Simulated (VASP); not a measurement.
# ScF3 (P6_3/mmc) in VASP: further runs, part 2 of 2

VASP 6.6.1. The steps go on from the part before.

### Step 3. Electric field gradients, PBE

The input, INCAR:

```
ALGO = Fast
EDIFF = 1E-8
ENCUT = 520
GGA = PE
ISIF = 2
ISMEAR = -1
LASPH = True
LCHARG = False
LEFG = True
LREAL = Auto
LWAVE = False
NBANDS = 114
NELM = 100
PREC = Accurate
SIGMA = 0.02
```

The input, KPOINTS:

```
k-points
0
Gamma
  3 3 3
```

The input, POSCAR:

```
ScF3
1.0
    7.8163000000      0.0000000000      0.0000000000
   -3.9081500000      6.7691143636      0.0000000000
    0.0000000000      0.0000000000      8.0229400000
Sc F
6 18
Direct
    0.5000000000      0.0000000000      0.0000000000
    0.5000000000      0.5000000000      0.5000000000
    0.0000000000      0.5000000000      0.0000000000
    0.5000000000      0.0000000000      0.5000000000
    0.5000000000      0.5000000000      0.0000000000
    0.0000000000      0.5000000000      0.5000000000
    0.5074875154      0.4925124846      0.2500000000
    0.0149750309      0.5074875154      0.7500000000
    0.5074875154      0.0149750309      0.2500000000
    0.4925124846      0.5074875154      0.7500000000
    0.9850249691      0.4925124846      0.2500000000
    0.4925124846      0.9850249691      0.7500000000
    0.4245362690      0.2122681345      0.9915234406
    0.2122681345      0.4245362690      0.4915234406
    0.7877318655      0.2122681345      0.9915234406
    0.5754637310      0.7877318655      0.4915234406
    0.7877318655      0.5754637310      0.9915234406
    0.2122681345      0.7877318655      0.4915234406
    0.7877318655      0.5754637310      0.5084765594
    0.5754637310      0.7877318655      0.0084765594
    0.7877318655      0.2122681345      0.5084765594
    0.2122681345      0.4245362690      0.0084765594
    0.4245362690      0.2122681345      0.5084765594
    0.2122681345      0.7877318655      0.0084765594
```

Potentials or basis: VASP PAW PBE potentials, release 64 (Sc_sv, F).

Command:

```sh
$ cat potpaw_PBE.64/Sc_sv/POTCAR potpaw_PBE.64/F/POTCAR > POTCAR
$ mpirun -np 1 vasp_std > vasp.out
```

OUTCAR:

```text
EDIFF = 1E-8
   ENCUT = 520
   GGA = PE
   ISIF = 2
   ISMEAR = -1
   LASPH = True
   LREAL = Auto
   NELM = 100
   PREC = Accurate

 ion  position               nearest neighbor table
   1  0.500  0.000  0.000-   9 2.01  12 2.01  13 2.02  15 2.02  20 2.02  24 2.02
   2  0.500  0.500  0.500-   7 2.01  10 2.01  16 2.02  23 2.02  19 2.02  14 2.02
   3  0.000  0.500  0.000-   8 2.01  11 2.01  15 2.02  24 2.02  22 2.02  17 2.02
   4  0.500  0.000  0.500-   9 2.01  12 2.01  16 2.02  18 2.02  21 2.02  23 2.02
   5  0.500  0.500  0.000-   7 2.01  10 2.01  13 2.02  20 2.02  17 2.02  22 2.02
   6  0.000  0.500  0.500-   8 2.01  11 2.01  18 2.02  21 2.02  19 2.02  14 2.02
   7  0.507  0.493  0.250-   2 2.01   5 2.01
   8  0.015  0.507  0.750-   3 2.01   6 2.01
   9  0.507  0.015  0.250-   1 2.01   4 2.01
  10  0.493  0.507  0.750-   2 2.01   5 2.01
  11  0.985  0.493  0.250-   3 2.01   6 2.01
  12  0.493  0.985  0.750-   1 2.01   4 2.01
[... 10 lines left out ...]
  23  0.425  0.212  0.508-   2 2.02   4 2.02
  24  0.212  0.788  0.008-   3 2.02   1 2.02

  LATTYP: Found a hexagonal cell.
 ALAT       =     7.8163000000
 C/A-ratio  =     1.0264370610

  Lattice vectors:

 A1 = (   7.8163000000,   0.0000000000,   0.0000000000)
 A2 = (  -3.9081500000,   6.7691143636,   0.0000000000)
 A3 = (   0.0000000000,   0.0000000000,   8.0229400000)

Analysis of symmetry for initial positions (statically):
=====================================================================
 Subroutine PRICEL returns:
 Original cell was already a primitive cell.

 Routine SETGRP: Setting up the symmetry group for a
 hexagonal supercell.

 Subroutine GETGRP returns: Found 24 space group operations
 (whereof 12 operations were pure point group operations)
 out of a pool of 24 trial point group operations.

The static configuration has the point symmetry D_3d.
 The point group associated with its full space group is D_6h.

Analysis of symmetry for dynamics (positions and initial velocities):
=====================================================================
 Subroutine PRICEL returns:
 Original cell was already a primitive cell.

 Routine SETGRP: Setting up the symmetry group for a
 hexagonal supercell.

 Subroutine GETGRP returns: Found 24 space group operations
 (whereof 12 operations were pure point group operations)
 out of a pool of 24 trial point group operations.

The dynamic configuration has the point symmetry D_3d.
 The point group associated with its full space group is D_6h.

 Subroutine INISYM returns: Found 24 space group operations
 (whereof 12 operations are pure point group operations),
 and found     1 'primitive' translations

----------------------------------------------------------------------------------------

                                     Primitive cell

  volume of cell :     424.4892

  direct lattice vectors                    reciprocal lattice vectors
     7.816300000  0.000000000  0.000000000     0.127937771  0.073864907  0.000000000
    -3.908150000  6.769114364  0.000000000     0.000000000  0.147729813  0.000000000
[... 147 lines left out ...]
   NGX = 29   NGY = 29   NGZ = 29

 number of electron     191.9999916 magnetization

 Free energy of the ion-electron system (eV)
  ---------------------------------------------------
  ext. energy  EPLUGINS =         0.00000000
  ---------------------------------------------------
  free energy    TOTEN  =      -164.91975356 eV

  energy without entropy =     -164.91975356  energy(sigma->0) =     -164.91975356

 E-fermi :  -3.5120     XC(G=0):  -7.6917

 val. band max:       -4.0814333459   @ k =   0.0000   0.0000   0.0000
 cond. band min:       2.2013401016   @ k =   0.0000   0.0000   0.0000
 fundamental gap:      6.2827734475
 Fermi energy:        -3.5120253755

 k-point     1 :       0.0000    0.0000    0.0000
  band No.  band energies     occupation
      1     -50.0964      2.00000
      2     -50.0916      2.00000
      3     -50.0881      2.00000
      4     -50.0881      2.00000
      5     -50.0833      2.00000
      6     -50.0833      2.00000
[... 655 lines left out ...]
    107       3.0820      0.00000
    108       3.0963      0.00000
 [bands above 108 left out]

------------------------ aborting loop because EDIFF is reached ----------------------------------------

  FORCE on cell =-STRESS in cart. coord.  units (eV):
  Direction    XX          YY          ZZ          XY          YZ          ZX
  --------------------------------------------------------------------------------------
  -------------------------------------------------------------------------------------
  Total        6.0697130      6.0697130      9.0354552      0.0000000      0.0000000      0.0000000
  in kB       22.9093159     22.9093159     34.1031116      0.0000000      0.0000000      0.0000000
  external PRESSURE =      26.6405811 kB  Pullay stress =       0.0000000 kB

 VOLUME and BASIS-vectors are now :
 -----------------------------------------------------------------------------
  energy-cutoff  :      520.00
  volume of cell :      424.49
      direct lattice vectors                 reciprocal lattice vectors
     7.816300000  0.000000000  0.000000000     0.127937771  0.073864907  0.000000000
    -3.908150000  6.769114364  0.000000000     0.000000000  0.147729813  0.000000000
     0.000000000  0.000000000  8.022940000     0.000000000  0.000000000  0.124642587

 POSITION                                       TOTAL-FORCE (eV/Angst)
 -----------------------------------------------------------------------------------
      3.90815      0.00000      0.00000        -0.000000     -0.000000      0.000000
      1.95408      3.38456      4.01147        -0.000000     -0.000000      0.000000
     -1.95408      3.38456      0.00000        -0.000000     -0.000000      0.000000
      3.90815      0.00000      4.01147        -0.000000     -0.000000      0.000000
      1.95408      3.38456      0.00000        -0.000000     -0.000000      0.000000
     -1.95408      3.38456      4.01147        -0.000000     -0.000000      0.000000
[... 16 lines left out ...]
      2.48873      1.43687      4.07948        -0.023371     -0.013493      0.018819
     -1.41942      5.33225      0.06801        -0.023371      0.013493      0.018819
 -----------------------------------------------------------------------------------
    total drift:                               -0.000000      0.000000     -0.000000

  FREE ENERGIE OF THE ION-ELECTRON SYSTEM (eV)
  ---------------------------------------------------
  free  energy   TOTEN  =      -164.9197535603 eV

  energy  without entropy=     -164.9197535603  energy(sigma->0) =     -164.91975356

 Electric field gradients (V/A^2)
---------------------------------------------------------------------
 ion       V_xx      V_yy      V_zz      V_xy      V_xz      V_yz
---------------------------------------------------------------------
   1       5.453    -1.997    -3.456     0.000     0.000    -0.500
   2      -0.134     3.589    -3.455     3.224     0.433    -0.250
   3      -0.135     3.590    -3.456    -3.226     0.433     0.250
   4       5.453    -1.997    -3.456     0.000    -0.000     0.500
   5      -0.134     3.589    -3.455     3.224    -0.433     0.250
   6      -0.135     3.590    -3.456    -3.226    -0.433    -0.250
[... 16 lines left out ...]
  23      -3.711    34.502   -30.791   -33.101    -0.573    -0.331
  24      -3.712    34.504   -30.792    33.096    -0.573     0.331
---------------------------------------------------------------------

 Electric field gradients after diagonalization (V/A^2)
 (convention: |V_zz| > |V_xx| > |V_yy|)
----------------------------------------------------------------------
 ion       V_xx      V_yy      V_zz     asymmetry (V_yy - V_xx)/ V_zz
----------------------------------------------------------------------
   1      -3.610    -1.842     5.453       0.324
   2      -3.610    -1.841     5.451       0.325
   3      -3.610    -1.842     5.453       0.324
   4      -3.610    -1.842     5.453       0.324
   5      -3.610    -1.841     5.451       0.325
   6      -3.610    -1.842     5.453       0.324
[... 16 lines left out ...]
  23     -30.845   -22.770    53.615       0.151
  24     -30.847   -22.765    53.612       0.151
----------------------------------------------------------------------

           NMR quadrupolar parameters

 Cq : quadrupolar parameter    Cq=e*Q*V_zz/h
 eta: asymmetry parameters     (V_yy - V_xx)/ V_zz
 Q  : nuclear electric quadrupole moment in mb (millibarn)
----------------------------------------------------------------------
 ion       Cq(MHz)       eta       Q (mb)
----------------------------------------------------------------------
   1       0.013       0.324       1.000
   2       0.013       0.325       1.000
   3       0.013       0.324       1.000
   4       0.013       0.324       1.000
   5       0.013       0.325       1.000
   6       0.013       0.324       1.000
[... 16 lines left out ...]
  23       0.130       0.151       1.000
  24       0.130       0.151       1.000
----------------------------------------------------------------------
```

It took 7.2 min on 1 thread of Intel Xeon Platinum 8559C (Emerald Rapids), shared host; peak memory 0.55 GiB.

Results:

```
Free energy            : -164.9198 eV
Pressure               : 2.7 GPa
Largest force          : 0.033 eV/Å
Band gap on the k mesh : 6.28 eV
```

Forces on the atoms (eV/Å):
```
Sc   0.000  0.000  0.000
Sc   0.000  0.000  0.000
Sc   0.000  0.000  0.000
Sc   0.000  0.000  0.000
Sc   0.000  0.000  0.000
Sc   0.000  0.000  0.000
F    0.013 -0.007  0.000
F    0.013  0.007  0.000
F    0.000  0.015  0.000
F   -0.013  0.007  0.000
F   -0.013 -0.007  0.000
F    0.000 -0.015  0.000
F   -0.023 -0.013 -0.019
F    0.000 -0.027 -0.019
F    0.023 -0.013 -0.019
F    0.023  0.013 -0.019
F    0.000  0.027 -0.019
F   -0.023  0.013 -0.019
F    0.000  0.027  0.019
F    0.023  0.013  0.019
F    0.023 -0.013  0.019
F    0.000 -0.027  0.019
F   -0.023 -0.013  0.019
F   -0.023  0.013  0.019
```

Stress tensor (GPa, compression positive):
```
2.29 0.00 0.00
0.00 2.29 0.00
0.00 0.00 3.41
```

Electric field gradients, principal values (V/Å²):
| atom | Vxx | Vyy | Vzz |
| --- | --- | --- | --- |
| 1 Sc | -1.842 | -3.610 | 5.453 |
| 2 Sc | -1.841 | -3.610 | 5.451 |
| 3 Sc | -1.842 | -3.610 | 5.453 |
| 4 Sc | -1.842 | -3.610 | 5.453 |
| 5 Sc | -1.841 | -3.610 | 5.451 |
| 6 Sc | -1.842 | -3.610 | 5.453 |
| 7 F | -26.968 | -30.536 | 57.504 |
| 8 F | -26.972 | -30.530 | 57.503 |
| 9 F | -26.972 | -30.530 | 57.503 |
| 10 F | -26.968 | -30.536 | 57.504 |
| 11 F | -26.972 | -30.530 | 57.503 |
| 12 F | -26.972 | -30.530 | 57.503 |
| 13 F | -22.770 | -30.845 | 53.615 |
| 14 F | -22.770 | -30.845 | 53.615 |
| 15 F | -22.765 | -30.847 | 53.612 |
| 16 F | -22.770 | -30.845 | 53.615 |
| 17 F | -22.770 | -30.845 | 53.615 |
| 18 F | -22.765 | -30.847 | 53.612 |
| 19 F | -22.770 | -30.845 | 53.615 |
| 20 F | -22.770 | -30.845 | 53.615 |
| 21 F | -22.765 | -30.847 | 53.612 |
| 22 F | -22.770 | -30.845 | 53.615 |
| 23 F | -22.770 | -30.845 | 53.615 |
| 24 F | -22.765 | -30.847 | 53.612 |

Caveat: an odd mesh through Γ misses points on the zone boundary, where band edges often lie.
